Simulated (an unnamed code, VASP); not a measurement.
## Cross-check of TaRu between VASP and the unnamed code

One calculation is typed for both programs; each brings its own data sets and cutoff. How far apart do they land?

Method: plane waves, with VASP 6.6.1 beside it; relaxation of cell and atoms at r2SCAN, in the unnamed code.

### Step 1. Set-up

It takes space group P4/mmm (No. 123, tetragonal). The conventional cell has a = 3.053 Å, b = 3.053 Å, c = 3.389 Å, α = 90.00°, β = 90.00°, γ = 90.00°. Nearest to Ta lie 8 Ru at 2.74 Å and 4 Ta at 3.05 Å. Nearest to Ru lie 8 Ta at 2.74 Å and 4 Ru at 3.05 Å. Farther neighbours are not listed.

### Step 2. The unnamed code: relaxation of cell and atoms, r2SCAN

The unnamed code runs on its default PAW (the set named soft_2) files.

The relaxed volume is the usual yardstick between codes: its relative difference is about their pressure difference at one cell divided by the bulk modulus.

input.yaml reads:

```yaml
crystal:
  lattice:
    - [3.053, 0.0, 0.0]
    - [0.0, 3.053, 0.0]
    - [0.0, 0.0, 3.389]
  atoms:
    - { symbol: Ta, position: [0.5, 0.5, 0.5] }
    - { symbol: Ru, position: [0.0, 0.0, 0.0] }
hamiltonian:
  xc: r2scan
  pseudopotentials: { kind: paw }
kpoints:
  mp_grid: { grid: [7, 7, 7] }
scf:
  occupations: { method: fermi_dirac, width: 0.05 }
relax:
  f_tol: 0.01
  max_steps: 60
  cell: { stress_tol: 0.05 }
output:
  forces: true
  stress: true
```

Command:

```
> dft run input.yaml --threads 4 --pin off --max-ram 9216MiB --backend cpu --events-out ev --progress --plain --runs-dir out
```

Numbers of over 12 decimals in the logs are rounded to 6 here.

Log:

```text
Engine: dft, aarch64-unknown-linux-gnu
Pseudopotentials: kind: paw
Pseudopotential: Ta, paw, valence charge 13, recommended cutoff 500 eV (meta_gga), Ta.paw
Pseudopotential: Ru, paw, valence charge 16, recommended cutoff 500 eV (meta_gga), Ru.paw
Functional definition: r2SCAN
  parameter k0 = 0.174
  parameter k1 = 0.065
  parameter a1 = 4.9479
  exchange = r2scan_x(k0 = k0, k1 = k1, a1 = a1)
  correlation = r2scan_c
Crystal: 2 atoms, lattice volume = 31.588 Å³
Basis set: ecut = 500 eV, 805 PW (Γ), exchange–correlation on 96×96×100 points (64 copies of the dense FFT grid, shifted against one another)
Bands: 19, of which v1, the nominal top of the filled ones, is band 15 counted from 1 (14 counted from 0)
Symmetry: 16 space group operations
Space group: P4/mmm (ITA 123), of the structure as read, at distance tolerance 3.2e-5 Å
k-points: 40 of 343
Non-local potential: Ta, projectors of the file, l = 0: 3, l = 1: 2, l = 2: 2, l = 3: 1
Non-local potential: Ru, projectors of the file, l = 0: 3, l = 1: 2, l = 2: 2, l = 3: 1
PAW form: soft (Blöchl's): semilocal exchange-correlation on the pseudo side does not see the compensation charge
PAW frozen core: Ta, regenerated for the run's functional (the file was generated under x = pbe(κ = 0.804, μ = 0.219515), c = pbe(β = 0.066725))
PAW frozen core: Ru, regenerated for the run's functional (the file was generated under x = pbe(κ = 0.804, μ = 0.219515), c = pbe(β = 0.066725))
PAW one-centre angular grid: Ta, 590 points (default); XC on 160 Gauss nodes
PAW one-centre angular grid: Ru, 590 points (default); XC on 160 Gauss nodes
Initial density: superposition of atomic densities (neutral atoms: chi_scale 0, normalization atom), corrected by the library's trained network
Initial wavefunctions: pseudopotential atomic-orbital guess
Functional: x = r2scan, c = r2scan; τ floored in thin density (d = 2e-4 eV/Å³)
SCF iter   1: F=—  HF=-15835.729933 eV  |F-HF|=—  |Δ(HF+E_count)|=         —  Δρ=8.76e-3  dr2=1.69e-2  dr2_τ=3.08e-2  ethr=1.77e-3  ⟨swp⟩=5.6  Hψ=3371  notcnv=0
preconditioner: auto → none  [metal: Δε(μ)=0.098 eV  Ē_g=5.887 eV  σ=0.050 eV  W_gap=0.43  n_scr=6 (ndim 8)  ℏωp=23.8 eV  f_vac=0.000  D(μ)=1.24/eV (n_scr^D=6)  sad-step TF]
SCF iter   2: F=—  HF=-15835.748696 eV  |F-HF|=—  |Δ(HF+E_count)|=   1.88e-2  Δρ=5.53e-3  dr2=5.59e-3  dr2_τ=6.49e-4  ethr=5.83e-5  ⟨swp⟩=2.0  Hψ=1799  notcnv=0  defer=1
SCF iter   3: F=—  HF=-15835.750643 eV  |F-HF|=—  |Δ(HF+E_count)|=   1.95e-3  Δρ=4.71e-3  dr2=1.21e-2  dr2_τ=9.75e-4  ethr=1.93e-5  ⟨swp⟩=2.0  Hψ=1502  notcnv=0  defer=1
SCF iter   4: F=—  HF=-15835.749341 eV  |F-HF|=—  |Δ(HF+E_count)|=   1.30e-3  Δρ=1.86e-3  dr2=1.81e-3  dr2_τ=1.19e-4  ethr=1.93e-5  ⟨swp⟩=2.0  Hψ=1129  notcnv=0  defer=1
SCF iter   5: F=—  HF=-15835.749154 eV  |F-HF|=—  |Δ(HF+E_count)|=   1.87e-4  Δρ=2.64e-4  dr2=1.76e-5  dr2_τ=2.36e-6  ethr=6.24e-6  ⟨swp⟩=1.1  Hψ=761  notcnv=0  defer=1
SCF iter   6: F=—  HF=-15835.749154 eV  |F-HF|=—  |Δ(HF+E_count)|=   6.11e-7  Δρ=5.55e-5  dr2=4.53e-7  dr2_τ=6.82e-8  ethr=6.08e-8  ⟨swp⟩=2.0  Hψ=993  notcnv=0  defer=1
SCF iter   7: F=-15835.749155 eV  HF=-15835.749155 eV  |F-HF|=1.11e-8  |Δ(HF+E_count)|=   3.95e-7  Δρ=1.36e-5  dr2=4.96e-8  dr2_τ=6.41e-9  ethr=3.45e-10  ⟨swp⟩=5.0  Hψ=2863  notcnv=0
SCF 1 converged in 7 iterations: F = -15835.749155 eV  dr2 = 4.96e-8
  greatest PAW one-centre occupation: 0.998 electrons in one spin orbital (limit 2), on the Ta atom at site 0 (counted from 0), in its partial waves of l = 0
relax step   1: F+E_penalty+E_count = -15835.74915479 eV  Δ(F+E_penalty+E_count) = +0.000e0 eV  max|allowed force component| = 8.441e-29 eV/Å  Δτ_max = 0.0000 Å  P = -1.384 GPa  Ω = 31.588 Å³  (7 SCF iters, dr2 threshold 1.00e-7 eV, accepted)
[...]
relax step   2: F+E_penalty+E_count = -15835.74661706 eV  Δ(F+E_penalty+E_count) = +2.538e-3 eV  max|allowed force component| = 1.288e-28 eV/Å  Δτ_max = 0.0000 Å  P = +3.189 GPa  Ω = 31.059 Å³  energy of the carried Pulay correction = +2.824e-4 eV  (7 SCF iters, dr2 threshold 2.00e-7 eV, rejected (line search))
[...]
relax step   3: F+E_penalty+E_count = -15835.75000866 eV  Δ(F+E_penalty+E_count) = -8.539e-4 eV  max|allowed force component| = 1.280e-28 eV/Å  Δτ_max = 0.0000 Å  P = -0.112 GPa  Ω = 31.432 Å³  energy of the carried Pulay correction = +8.431e-5 eV  (10 SCF iters, accepted)
[...]
relax step   4: F+E_penalty+E_count = -15835.75002383 eV  Δ(F+E_penalty+E_count) = -1.517e-5 eV  max|allowed force component| = 4.339e-30 eV/Å  Δτ_max = 0.0000 Å  P = +0.199 GPa  Ω = 31.401 Å³  energy of the carried Pulay correction = +9.925e-5 eV  (5 SCF iters, dr2 threshold 1.42e-7 eV, accepted)
[...]
relax step   5: F+E_penalty+E_count = -15835.75005842 eV  Δ(F+E_penalty+E_count) = -3.459e-5 eV  max|allowed force component| = 1.264e-28 eV/Å  Δτ_max = 0.0000 Å  P = -0.002 GPa  Ω = 31.421 Å³  energy of the carried Pulay correction = +8.894e-5 eV  (5 SCF iters, dr2 threshold 2.00e-7 eV, accepted)
[...]
relax step   6: F+E_penalty+E_count = -15835.74995800 eV  Δ(F+E_penalty+E_count) = +1.004e-4 eV  max|allowed force component| = 1.376e-28 eV/Å  Δτ_max = 0.0000 Å  P = -0.004 GPa  Ω = 31.421 Å³  stress off target by 4.72e-3 GPa  SCF on the basis re-selected at this cell (its energy is not comparable with the rows above)  (6 SCF iters)
basis re-selected at this cell: Δ(F+E_penalty+E_count) = +1.004e-4 eV, ΔP = -0.002 GPa vs the last step (what re-selecting the basis moved, of the pressure what is left beyond the Pulay correction that the steps carried, after the strain that the cell walked since its last selection, with what the two solves' SCF thresholds leave and, on support functions, any second-order correction that the steps lacked; it is no m [...]
SCF converged after 6 iterations
Free energy (F): -15835.749958 eV
Harris-Foulkes:  -15835.749958 eV  (|F-HF|=5.46e-12)
Internal energy: -15835.738392 eV  (E = F + TS)
E sigma→0 (E₀):  -15835.744175 eV
Entropy (-TS):   -0.011566 eV (-5.783 meV/atom)
Fermi energy:    21.477029 eV
--- Per-component energies (eV) ---
  E_band       = -196.765276
  E_kinetic    = 881.451489
  E_local      = -1913.958910  (includes V_loc(G=0)·N_el)
  E_nonlocal   = 357.301396
  E_hartree    = 643.480649
  E_xc         = -389.118601
  E_vxc        = -489.650617  (∫ρ·V_xc dr)
  E_paw        = -11901.899880  (= ΣΔE_a)
  E_vpaw       = -348.932961  (= ΣTr[D̂ρ^β])
  E_aug_tail   = 0.000161  (compensation charges beyond the density's cutoff)
  E_vtau       = 30.062819  (kinetic-family band-sum trace: ∫τ·v_τ [+ j·A + Jᵃ·Aᵃ] dr)
  E_ewald      = -3511.927460
  E_core_change = -1.067236  (= ΣΔE_core)
  E_smearing   = -0.011566  (= −TS)
  E_closure    = 0.000000  (closes the sum)
  Σ components = -15835.749958   (vs F -15835.749958, Δ=0.00e0)
--- Forces (eV/Å), atoms counted from 1 ---
  atom   1  Ta    -0.00000000    -0.00000000     0.00000000
  atom   2  Ru     0.00000000     0.00000000     0.00000000
  max |Σ_I F_I| component: 1.95e-28 eV/Å
--- Stress (GPa, compression-positive) ---
       -0.004716      -0.000000       0.000000
       -0.000000      -0.004716      -0.000000
        0.000000      -0.000000      -0.002909
  P = ⅓ Tr σ = -0.0041 GPa (-0.041 kbar)
--- Relaxed structure (5 steps of the walk, 4 accepted, 1 SCFs on fresh bases) ---
  F+E_penalty+E_count = -15835.74995800 eV   max|allowed force component| = 1.376e-28 eV/Å   (the final SCF, on the basis selected at the relaxed cell)
  cell:  # Å, volume = 31.4215 Å³
    - [3.050386, 0, 0.0]
    - [0, 3.050386, 0.0]
    - [0.0, 0.0, 3.376889]
  atoms:
    - { symbol: Ta, position: [0.5, 0.5, 0.500000] }
    - { symbol: Ru, position: [0, 0, 0.0] }
```

It took 5.6 s on 4 threads of Arm Neoverse V2, shared host; peak memory 0.4 GiB; 18 s of CPU time.

### Step 3. VASP: relaxation of cell and atoms, r2SCAN

The same cell, functional, mesh and smearing now go to VASP, with its own data sets and cutoff.

Lines of VASP's logs that name or quote its potential files are left out.

INCAR reads:

```
SYSTEM = TaRu
PREC = Accurate
ENCUT = 520
EDIFF = 1E-06
NELM = 100
ISMEAR = -1
SIGMA = 0.05
LREAL = .FALSE.
ALGO = Normal
METAGGA = R2SCAN
LASPH = .TRUE.
NBANDS = 18
LORBIT = 11
LWAVE = .FALSE.
LCHARG = .FALSE.
KPAR = 2
IBRION = 2
NSW = 60
ISIF = 3
EDIFFG = -0.01
```

POSCAR reads:

```
TaRu
1.0
    3.0530000000      0.0000000000      0.0000000000
    0.0000000000      3.0530000000      0.0000000000
    0.0000000000      0.0000000000      3.3890000000
Ta Ru
1 1
Direct
    0.5000000000      0.5000000000      0.5000000000
    0.0000000000      0.0000000000      0.0000000000
```

KPOINTS reads:

```
Automatic mesh
0
Gamma
7 7 7
0 0 0
```

PAW data sets: Ta_pv and Ru_pv (PBE family, release 64).

Command:

```
> mpirun -np 2 vasp_std
```

Log:

```text
[banner, memory and clock lines left out]
running    2 mpi-ranks, on    1 nodes
 distrk:  each k-point on    1 cores,    2 groups
 distr:  one band on    1 cores,    1 groups

 POSCAR found type information on POSCAR TaRu
 POSCAR found :  2 types and       2 ions
|                                                                             |
|               ----> ADVICE to this user running VASP <----                  |
|                                                                             |
|     You enforced a specific xc type in the INCAR file but a different       |
|     [... a line on the potential file left out ...]
|     I HOPE YOU KNOW WHAT YOU ARE DOING!                                     |
|                                                                             |

 LDA part: xc-table for (None), standard interpolation
 POSCAR, INCAR and KPOINTS ok, starting setup
 FFT: planning ... GRIDC
 FFT: planning ... GRID_SOFT
 FFT: planning ... GRID
 WAVECAR not read
 entering main loop
       N       E                     dE             d eps       ncg     rms          rms(c)
DAV:   1     0.168731034218E+03    0.16873E+03   -0.14802E+04  1440   0.147E+03
DAV:   2    -0.778839685090E+02   -0.24662E+03   -0.24276E+03  1690   0.433E+02
DAV:   3    -0.831864018139E+02   -0.53024E+01   -0.52385E+01  1664   0.649E+01
DAV:   4    -0.832480410145E+02   -0.61639E-01   -0.61567E-01  1722   0.644E+00
DAV:   5    -0.832495424765E+02   -0.15015E-02   -0.15013E-02  1802   0.795E-01    0.204E+01
DAV:   6    -0.748135426536E+02    0.84360E+01   -0.59101E+00  1486   0.260E+01    0.631E+00
DAV:   7    -0.748856788791E+02   -0.72136E-01   -0.26788E+00  1540   0.971E+00    0.460E+00
DAV:   8    -0.747149846406E+02    0.17069E+00   -0.10076E+00  1496   0.651E+00    0.147E+00
DAV:   9    -0.747231808411E+02   -0.81962E-02   -0.39693E-02  1560   0.186E+00    0.481E-01
DAV:  10    -0.747239708224E+02   -0.78998E-03   -0.29059E-03  1722   0.475E-01    0.212E-01
DAV:  11    -0.747240574009E+02   -0.86579E-04   -0.72413E-04  1652   0.227E-01    0.606E-02
DAV:  12    -0.747240138443E+02    0.43557E-04   -0.66502E-05  1646   0.834E-02    0.149E-02
DAV:  13    -0.747240101661E+02    0.36782E-05   -0.15986E-06  1382   0.107E-02    0.267E-03
DAV:  14    -0.747240111558E+02   -0.98967E-06   -0.17225E-07   822   0.358E-03
   1 F= -.74724011E+02 E0= -.74718214E+02  d E =-.747240E+02
[...]
2 F= -.74723810E+02 E0= -.74718007E+02  d E =0.200863E-03
[...]
3 F= -.74724075E+02 E0= -.74718275E+02  d E =-.633765E-04
 curvature:  -0.16 expect dE=-0.121E-04 dE for cont linesearch -0.777E-07
 trial: gam= 0.23062 g(F)=  0.965E-65 g(S)=  0.754E-04 ort =-0.137E-04 (trialstep = 0.867E+00)
 search vector abs. value=  0.896E-04
 bond charge predicted
       N       E                     dE             d eps       ncg     rms          rms(c)
DAV:   1    -0.747243269264E+02   -0.25283E-03   -0.14186E-02  1444   0.103E+00    0.107E-01
DAV:   2    -0.747241608702E+02    0.16606E-03   -0.54536E-04  1548   0.178E-01    0.591E-02
DAV:   3    -0.747241246659E+02    0.36204E-04   -0.40791E-04  1546   0.121E-01    0.418E-02
DAV:   4    -0.747240983013E+02    0.26365E-04   -0.10877E-04  2054   0.712E-02    0.109E-02
DAV:   5    -0.747240989358E+02   -0.63452E-06   -0.24914E-06  1414   0.127E-02
   4 F= -.74724099E+02 E0= -.74718287E+02  d E =-.244035E-04
 trial-energy change:   -0.000024  1 .order   -0.000026   -0.000063    0.000010
 step:   0.7462(harm=  0.7462)  dis= 0.00000  next Energy=   -74.724101 (dE=-0.270E-04)
 reached required accuracy - stopping structural energy minimisation
```

From OUTCAR (step 3):

```text
ion  position               nearest neighbor table
   1  0.500  0.500  0.500-   2 2.74   2 2.74   2 2.74   2 2.74   2 2.74   2 2.74   2 2.74   2 2.74

  LATTYP: Found a simple tetragonal cell.
 ALAT       =     3.0530000000
 C/A-ratio  =     1.1100556829

 Subroutine GETGRP returns: Found 16 space group operations
 (whereof 16 operations were pure point group operations)

The static configuration has the point symmetry D_4h.

 Found     40 irreducible k-points:

   k-points           NKPTS =     40   k-points in BZ     NKDIM =     40   number of bands    NBANDS=     18

   dimension x,y,z NGX =    24 NGY =   24 NGZ =   28
   dimension x,y,z NGXF=    48 NGYF=   48 NGZF=   56

   ENCUT  =  520.0 eV  38.22 Ry    6.18 a.u.   5.68  5.68  6.30*2*pi/ulx,y,z

   NELECT =      25.0000    total number of electrons

 k-points in reciprocal lattice and weights: Automatic mesh
   0.00000000  0.00000000  0.00000000       0.003
   0.14285714  0.00000000  0.00000000       0.012
   0.28571429  0.00000000  0.00000000       0.012
   0.42857143  0.00000000  0.00000000       0.012
   0.14285714  0.14285714  0.00000000       0.012
   0.28571429  0.14285714  0.00000000       0.023
   0.42857143  0.14285714  0.00000000       0.023
   0.28571429  0.28571429  0.00000000       0.012
   0.42857143  0.28571429  0.00000000       0.023
[...]
0.42857143  0.28571429  0.42857143       0.047
   0.42857143  0.42857143  0.42857143       0.023

 average (electrostatic) potential at core
       1 -39.7124       2 -75.7505

 E-fermi :   9.2753

 k-point     1 :       0.0000    0.0000    0.0000
  band No.  band energies     occupation
    ...
      8       3.1837      2.00000
      9       3.4092      2.00000
     10       6.8075      2.00000
     11       6.8075      2.00000
     12       7.6563      2.00000
     13       9.8705      0.00001
     14      11.2635      0.00000
     15      13.8165      0.00000
     16      13.8828      0.00000
     17      13.8828      0.00000
    ...

 k-point     2 :       0.1429    0.0000    0.0000
  band No.  band energies     occupation
    ...
      8       3.4819      2.00000
      9       3.7703      2.00000
     10       6.7042      2.00000
     11       6.9797      2.00000
     12       7.5253      2.00000
     13       9.8684      0.00001
     14      11.0416      0.00000
     15      12.0104      0.00000
     16      12.6660      0.00000
     17      13.5406      0.00000
    ...

 k-point     3 :       0.2857    0.0000    0.0000
  band No.  band energies     occupation
    ...
      9       4.6178      2.00000
     10       6.5413      2.00000
     11       7.2772      2.00000
     12       7.4324      2.00000
     13       8.9464      1.99722
     14       9.9887      0.00000
     15      11.0007      0.00000
     16      11.2890      0.00000
     17      12.7232      0.00000
     18      15.4481      0.00000

  Total       -0.0015821     -0.0015821      0.0086248      0.0000000     -0.0000000      0.0000000
  in kB       -0.0803525     -0.0803525      0.4380350      0.0000000     -0.0000000      0.0000000
  external PRESSURE =       0.0924433 kB  Pullay stress =       0.0000000 kB

  energy-cutoff  :      520.00
  volume of cell :       31.55
      direct lattice vectors                 reciprocal lattice vectors
     3.053875445  0.000000000  0.000000000     0.327452779  0.000000000 -0.000000000
     0.000000000  3.053875445  0.000000000     0.000000000  0.327452779 -0.000000000
     0.000000000  0.000000000  3.382594849    -0.000000000 -0.000000000  0.295631030

 POSITION                                       TOTAL-FORCE (eV/Angst)
 -----------------------------------------------------------------------------------
      1.52694      1.52694      1.69130        -0.000000     -0.000000      0.000000
      0.00000      0.00000      3.38259         0.000000      0.000000      0.000000
 -----------------------------------------------------------------------------------
    total drift:                                0.000000      0.000000      0.000000

  FREE ENERGIE OF THE ION-ELECTRON SYSTEM (eV)
  ---------------------------------------------------
  free  energy   TOTEN  =       -74.7240989358 eV

  energy  without entropy=      -74.7124755432  energy(sigma->0) =      -74.71828724

 reached required accuracy - stopping structural energy minimisation

 total charge
# of ion       s       p       d       tot
------------------------------------------
    1        0.395   6.224   2.223   8.842
    2        0.406   6.288   6.060  12.754
--------------------------------------------------
tot          0.801  12.512   8.283  21.596

[... 3 further parts left out ...]
```

The run keeps the 16 symmetry operations of its start, so it cannot find a distortion of lower symmetry.

### Step 4. Comparison

Known differences besides the PAW data sets themselves: VASP keeps PBE cores, the unnamed code makes them for the functional; both relaxations stop at a tolerance, which leaves soft axes loose, and VASP keeps its plane-wave basis; the data sets hold 29 valence electrons in the unnamed code (default PAW (the set named soft_2) files) and 25 in VASP; the cutoff is 500 eV in the unnamed code and 520 eV in VASP; the unnamed code adds a Pulay correction to the stress that steers its cell, VASP none. Total energies have different zeros and are not compared.

Compared:

| quantity | unnamed code | VASP | difference |
| --- | --- | --- | --- |
| volume (Å³) | 31.42 | 31.55 | -0.40 % |
| edge a after relaxation, in the typed setting (Å) | 3.050 | 3.054 | -0.11 % |
| edge c after relaxation, in the typed setting (Å) | 3.377 | 3.383 | -0.17 % |

The walks stopped with 0.00 GPa left in the unnamed code and 0.01 GPa in VASP; each walk ends within a tolerance, so the volume difference is uncertain by about these residues over the bulk modulus, most in soft cells.

### Step 5. Results

```
difference in volume (relaxation of cell and atoms, r2SCAN) : -0.40 %
```

In words: The difference in volume is -0.40 % (relaxation of cell and atoms, r2SCAN), within the 1.2 % picked in this series as the mark of a large difference, as far as the stopping tolerances let one tell. Differences of this kind measure data sets and numerical settings, not the functional's error against experiment.

[Lines on the potential files, build, host, timing and source positions are cut from VASP's logs without a mark.]

[Logs are printed without paths, hosts, clocks, repeated set-up lines and the standing remarks that a program may print on its own settings, such as how far it seeks lower states.]

[Hosts, paths, dates, database ids (printed as entryN), source tags and the programs' standing remarks are cut or masked in the printed files.]
